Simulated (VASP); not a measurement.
# Nb2CS2 in VASP: a series of runs

Aim: see how the results for Nb2CS2 move with the level of theory and the settings. Levels: LDA, PBE, PBEsol, RPBE. Tasks: work function.

Program: VASP 6.6.1. These are calculated values, not measurements. Logs are shortened: lines on timing, memory, paths and dates and some standing lists are left out, and cuts for length are marked.

### Step 1. Starting point

The cell holds a slab with vacuum, 10 atoms: a = 3.274 Å, b = 3.274 Å, c = 28.751 Å, α = 90.00°, β = 90.00°, γ = 120.00°.

### Step 2. Work function, LDA

Input file INCAR:

```
SYSTEM = Nb2CS2
PREC = Accurate ; ENCUT = 520
EDIFF = 1E-6 ; ISMEAR = -1
SIGMA = 0.05 ; LREAL = .FALSE.
LASPH = .TRUE. ; NELM = 80
ALGO = Normal ; ISIF = 2
LWAVE = .FALSE. ; LCHARG = .TRUE.
LDIPOL = .TRUE. ; IDIPOL = 3
DIPOL = 0.5 0.5 0.500 ; GGA = CA
LELF = .TRUE. ; LVHAR = .TRUE.
LVACPOTAV = .TRUE.
```

Input file KPOINTS:

```
regular mesh
0
G
  7 7 1
  0 0 0
```

Input file POSCAR:

```
Nb2CS2
1.0
    3.2739968944      0.0000000000      0.0000000000
   -1.6369984472      2.8353644825      0.0000000000
    0.0000000000      0.0000000000     28.7510946000
S Nb C
4 4 2
Direct
    0.0000000000      0.0000000000      0.2608596335
    0.3333333333      0.6666666667      0.4439053461
    0.6666666666      0.3333333333      0.5560946539
    0.0000000000      0.0000000000      0.7391403665
    0.3333333333      0.6666666667      0.3163638173
    0.0000000000      0.0000000000      0.3884011623
    0.0000000000      0.0000000000      0.6115988377
    0.6666666666      0.3333333333      0.6836361827
    0.6666666667      0.3333333333      0.3523824898
    0.3333333333      0.6666666667      0.6476175102
```

Potentials or basis: VASP PAW LDA potentials, release 64 (S, Nb_sv, C).

Started as:

```bash
> cat potpaw_LDA.64/S/POTCAR potpaw_LDA.64/Nb_sv/POTCAR potpaw_LDA.64/C/POTCAR > POTCAR
> mpirun -np 1 vasp_std > vasp.out
```

OUTCAR:

```text
SYSTEM = Nb2CS2
   PREC = Accurate
   ENCUT = 520
   EDIFF = 1E-6
   ISMEAR = -1
   LREAL = .FALSE.
   LASPH = .TRUE.
   NELM = 80
   ISIF = 2
   GGA = CA

 ion  position               nearest neighbor table
   1  0.000  0.000  0.261-   5 2.47   5 2.47   5 2.47
   2  0.333  0.667  0.444-   6 2.47   6 2.47   6 2.47
   3  0.667  0.333  0.556-   7 2.47   7 2.47   7 2.47
   4  0.000  0.000  0.739-   8 2.47   8 2.47   8 2.47
   5  0.333  0.667  0.316-   9 2.16   9 2.16   9 2.16   1 2.47   1 2.47   1 2.47   6 2.80   6 2.80
                             6 2.80
   6  0.000  0.000  0.388-   9 2.16   9 2.16   9 2.16   2 2.47   2 2.47   2 2.47   5 2.80   5 2.80
                             5 2.80
   7  0.000  0.000  0.612-  10 2.16  10 2.16  10 2.16   3 2.47   3 2.47   3 2.47   8 2.80   8 2.80
                             8 2.80
   8  0.667  0.333  0.684-  10 2.16  10 2.16  10 2.16   4 2.47   4 2.47   4 2.47   7 2.80   7 2.80
                             7 2.80
   9  0.667  0.333  0.352-   5 2.16   6 2.16   5 2.16   6 2.16   6 2.16   5 2.16
  10  0.333  0.667  0.648-   7 2.16   8 2.16   8 2.16   7 2.16   8 2.16   7 2.16

  LATTYP: Found a hexagonal cell.
 ALAT       =     3.2739968944
 C/A-ratio  =     8.7816499304

  Lattice vectors:

 A1 = (   3.2739968944,   0.0000000000,   0.0000000000)
 A2 = (  -1.6369984472,   2.8353644825,   0.0000000000)
 A3 = (   0.0000000000,   0.0000000000,  28.7510946000)

Analysis of symmetry for initial positions (statically):
=====================================================================
 Subroutine PRICEL returns:
 Original cell was already a primitive cell.

 Routine SETGRP: Setting up the symmetry group for a
 hexagonal supercell.

 Subroutine GETGRP returns: Found 12 space group operations
 (whereof 12 operations were pure point group operations)
 out of a pool of 24 trial point group operations.

The static configuration has the point symmetry D_3d.

Analysis of symmetry for dynamics (positions and initial velocities):
=====================================================================
 Subroutine PRICEL returns:
 Original cell was already a primitive cell.

 Routine SETGRP: Setting up the symmetry group for a
 hexagonal supercell.

 Subroutine GETGRP returns: Found 12 space group operations
 (whereof 12 operations were pure point group operations)
 out of a pool of 24 trial point group operations.

The dynamic configuration has the point symmetry D_3d.

 Subroutine INISYM returns: Found 12 space group operations
 (whereof 12 operations are pure point group operations),
 and found     1 'primitive' translations

----------------------------------------------------------------------------------------

                                     Primitive cell

  volume of cell :     266.8957

  direct lattice vectors                    reciprocal lattice vectors
     3.273996894  0.000000000  0.000000000     0.305437064  0.176344171  0.000000000
    -1.636998447  2.835364483  0.000000000     0.000000000  0.352688343  0.000000000
     0.000000000  0.000000000 28.751094600     0.000000000  0.000000000  0.034781284

  length of vectors
     3.273996894  3.273996894 28.751094600     0.352688343  0.352688343  0.034781284

  position of ions in fractional coordinates (direct lattice)
     0.000000000  0.000000000  0.260859633
     0.333333333  0.666666667  0.443905346
     0.666666667  0.333333333  0.556094654
     0.000000000  0.000000000  0.739140367
     0.333333333  0.666666667  0.316363817
     0.000000000  0.000000000  0.388401162
     0.000000000  0.000000000  0.611598838
     0.666666667  0.333333333  0.683636183
     0.666666667  0.333333333  0.352382490
     0.333333333  0.666666667  0.647617510

  ion indices of the primitive-cell ions
   primitive index   ion index
                 1           1
                 2           2
                 3           3
                 4           4
                 5           5
                 6           6
                 7           7
                 8           8
                 9           9
                10          10

----------------------------------------------------------------------------------------

 KPOINTS: regular mesh

Automatic generation of k-mesh.
 Grid dimensions read from file:
 generate k-points for:    7    7    1

 Generating k-lattice:

  Cartesian coordinates                     Fractional coordinates (reciprocal lattice)
     0.043633866  0.025192024  0.000000000     0.142857143  0.000000000  0.000000000
     0.000000000  0.050384049  0.000000000     0.000000000  0.142857143  0.000000000
     0.000000000  0.000000000  0.034781284     0.000000000  0.000000000  1.000000000

  Length of vectors
     0.050384049  0.050384049  0.034781284

  Shift w.r.t. Gamma in fractional coordinates (k-lattice)
     0.000000000  0.000000000  0.000000000

 Subroutine IBZKPT returns following result:
 ===========================================

 Found      8 irreducible k-points:

 Following reciprocal coordinates:
            Coordinates               Weight
  0.000000  0.000000  0.000000      1.000000
  0.142857  0.000000  0.000000      6.000000
  0.285714  0.000000  0.000000      6.000000
  0.428571  0.000000  0.000000      6.000000
  0.142857  0.142857  0.000000      6.000000
  0.285714  0.142857  0.000000     12.000000
  0.428571  0.142857  0.000000      6.000000
  0.285714  0.285714  0.000000      6.000000
   k-points           NKPTS =      8   k-points in BZ     NKDIM =      8   number of bands    NBANDS=     50
   number of dos      NEDOS =    301   number of ions     NIONS =     10
   total plane-waves  NPLWV = 124416
   dimension x,y,z NGX =    24 NGY =   24 NGZ =  216
   dimension x,y,z NGXF=    48 NGYF=   48 NGZF=  432
   ions per type =               4   4   2
   NGX,Y,Z   is equivalent  to a cutoff of  12.19, 12.19, 12.49 a.u.
   NGXF,Y,Z  is equivalent  to a cutoff of  24.37, 24.37, 24.98 a.u.
 SYSTEM =  Nb2CS2
   PREC   = accura    normal or accurate (medium, high low for compatibility)
   ISTART =      0    job   : 0-new  1-cont  2-samecut
   ICHARG =      2    charge: 1-file 2-atom 10-const
   ISPIN  =      1    spin polarized calculation?
   LNONCOLLINEAR =      F non collinear calculations
   LSORBIT =      F    spin-orbit coupling
   LASPH  =      T    aspherical Exc in radial PAW
   ENCUT  =  520.0 eV  38.22 Ry    6.18 a.u.   6.09  6.09 53.46*2*pi/ulx,y,z
   NELM   =     80;   NELMIN=  2; NELMDL= -5     # of ELM steps
   EDIFF  = 0.1E-05   stopping-criterion for ELM
   LREAL  =      F    real-space projection
   EDIFFG = 0.1E-04   stopping-criterion for IOM
   NSW    =      0    number of steps for IOM
   IBRION =     -1    ionic relax: 0-MD 1-quasi-New 2-CG
   NFREE  =      0    steps in history (QN), initial steepest desc. (CG)
   ISIF   =      2    stress and relaxation
   ISYM   =      2    0-nonsym 1-usesym 2-fastsym
   POTIM  = 0.5000    time-step for ionic-motion
   TEBEG  =    0.0;   TEEND  =   0.0 temperature during run
   PSTRESS=    0.0 pullay stress
   NELECT =      84.0000    total number of electrons
   NUPDOWN=      -1.0000    fix difference up-down
   EMIN   =  10.00;   EMAX   =-10.00  energy-range for DOS
   EFERMI =   0.00;   METHOD = LEGACY
   ISMEAR =    -1;   SIGMA  =   0.05  broadening in eV -4-tet -1-fermi 0-gaus
   EFERMI_NEDOS =   21; number of points for ismear=-14 and -15
   IALGO  =     38    algorithm
   IMIX   =      4    mixing-type and parameters
     AMIX     =   0.40;   BMIX     =  1.00
     AMIX_MAG =   1.60;   BMIX_MAG =  1.00
  volume/ion in A,a.u.               =      26.69       180.11
  Fermi-wavevector in a.u.,A,eV,Ry     =   1.113578  2.104358 16.871994  1.240057
  Thomas-Fermi vector in A             =   2.250164
   LORBIT       =      0    0 simple, 1 ext, 2 COOP (PROOUT), +10 PAW based schemes
   GGA     = CA    functional components
   LHFCALC =     F    Hartree Fock is set to
   AEXX    =    0.0000 exact exchange contribution
   IVDW    =     0    specifies the selected vdW correction
   LEPSILON=     F    determine dielectric tensor
   LRPA    =     F    only Hartree local field effects (RPA)
 non-spin polarized calculation
  energy-cutoff  :      520.00
  volume of cell :      266.90
 maximum number of plane-waves:      7244
   NGX = 13   NGY = 13   NGZ =107

 dipolmoment           0.000000      0.000000     -0.000000 electrons x Angstroem

 number of electron      83.9999999 magnetization

 dipolmoment           0.000000      0.000000      0.000000 electrons x Angstroem

 Free energy of the ion-electron system (eV)
  ---------------------------------------------------
  ext. energy  EPLUGINS =         0.00000000
  ---------------------------------------------------
  free energy    TOTEN  =       -92.78878091 eV

  energy without entropy =      -92.77685800  energy(sigma->0) =      -92.78281945

 E-fermi :   2.2769     XC(G=0):  -7.0555

 val. band max:        2.0836940918   @ k =   0.1429   0.1429   0.0000
 cond. band min:       2.3197511840   @ k =   0.2857   0.2857   0.0000
 fundamental gap:      0.2360570922
 Fermi energy:         2.2769136353

 k-point     1 :       0.0000    0.0000    0.0000
  band No.  band energies     occupation
      1     -52.6595      2.00000
      2     -52.6595      2.00000
      3     -52.4392      2.00000
      4     -52.4392      2.00000
      5     -29.3953      2.00000
      6     -29.3952      2.00000
[... 42 lines left out ...]
     49       4.6446      0.00000
     50       4.6774      0.00000

 k-point     2 :       0.1429    0.0000    0.0000
  band No.  band energies     occupation
      1     -52.6405      2.00000
      2     -52.6405      2.00000
      3     -52.4393      2.00000
      4     -52.4393      2.00000
      5     -29.3744      2.00000
      6     -29.3743      2.00000
[... 310 lines left out ...]
 k-point     8 :       0.2857    0.2857    0.0000
  band No.  band energies     occupation
      1     -52.5150      2.00000
      2     -52.5150      2.00000
      3     -52.4740      2.00000
      4     -52.4740      2.00000
      5     -29.3625      2.00000
      6     -29.3625      2.00000
[... 42 lines left out ...]
     49       5.3284      0.00000
     50       5.3829      0.00000

------------------------ aborting loop because EDIFF is reached ----------------------------------------

  FORCE on cell =-STRESS in cart. coord.  units (eV):
  Direction    XX          YY          ZZ          XY          YZ          ZX
  --------------------------------------------------------------------------------------
  -------------------------------------------------------------------------------------
  Total        3.1794680      3.1794680     18.5446725      0.0000000     -0.0000000      0.0000000
  in kB       19.0863773     19.0863773    111.3238480      0.0000000     -0.0000000      0.0000000
  external PRESSURE =      49.8322008 kB  Pullay stress =       0.0000000 kB

 VOLUME and BASIS-vectors are now :
 -----------------------------------------------------------------------------
  energy-cutoff  :      520.00
  volume of cell :      266.90
      direct lattice vectors                 reciprocal lattice vectors
     3.273996894  0.000000000  0.000000000     0.305437064  0.176344171  0.000000000
    -1.636998447  2.835364483  0.000000000     0.000000000  0.352688343  0.000000000
     0.000000000  0.000000000 28.751094600     0.000000000  0.000000000  0.034781284

 POSITION                                       TOTAL-FORCE (eV/Angst)
 -----------------------------------------------------------------------------------
      0.00000      0.00000      7.50000         0.000000     -0.000000     -0.495000
     -0.00000      1.89024     12.76276         0.000000      0.000000      0.569251
      1.63700      0.94512     15.98833        -0.000000     -0.000000     -0.569251
      0.00000      0.00000     21.25109        -0.000000      0.000000      0.495000
     -0.00000      1.89024      9.09581         0.000000     -0.000000     -3.290002
      0.00000      0.00000     11.16696        -0.000000      0.000000      3.312943
      0.00000      0.00000     17.58414         0.000000     -0.000000     -3.312943
      1.63700      0.94512     19.65529        -0.000000      0.000000      3.290002
      1.63700      0.94512     10.13138         0.000000     -0.000000     -0.020653
     -0.00000      1.89024     18.61971        -0.000000      0.000000      0.020653
 -----------------------------------------------------------------------------------
    total drift:                                0.000001      0.000000      0.000000

  FREE ENERGIE OF THE ION-ELECTRON SYSTEM (eV)
  ---------------------------------------------------
  free  energy   TOTEN  =       -92.7887809058 eV

  energy  without entropy=      -92.7768580020  energy(sigma->0) =      -92.78281945

 vacuum level on the upper side and lower side of the slab         8.373         8.373
```

Run time: 2.3 min. Hardware: 1 thread of AMD EPYC 9R45 (Zen 5), shared host; peak memory 0.28 GiB.

What came out:

* Free energy: -92.7888 eV
* Largest force: 3.313 eV/Å
* Band gap on the k mesh: none (metal or under the smearing width)
* Work function of the upper face: 6.10 eV
* Work function of the lower face: 6.10 eV

Forces in eV/Å, atoms in the order of the input:
```
S    0.000  0.000 -0.495
S    0.000  0.000  0.569
S    0.000  0.000 -0.569
S    0.000  0.000  0.495
Nb   0.000  0.000 -3.290
Nb   0.000  0.000  3.313
Nb   0.000  0.000 -3.313
Nb   0.000  0.000  3.290
C    0.000  0.000 -0.021
C    0.000  0.000  0.021
```

Levels at points of the mesh, in eV from the Fermi level:
| k point | band 39 | band 40 | band 41 | band 42 | band 43 | band 44 | band 45 | band 46 |
| --- | --- | --- | --- | --- | --- | --- | --- | --- |
| (0.00, 0.00, 0.00) | -1.26 | -1.14 | 0.15 | 0.15 | 0.18 | 0.18 | 0.68 | 0.82 |

[end of part 1 of 3]
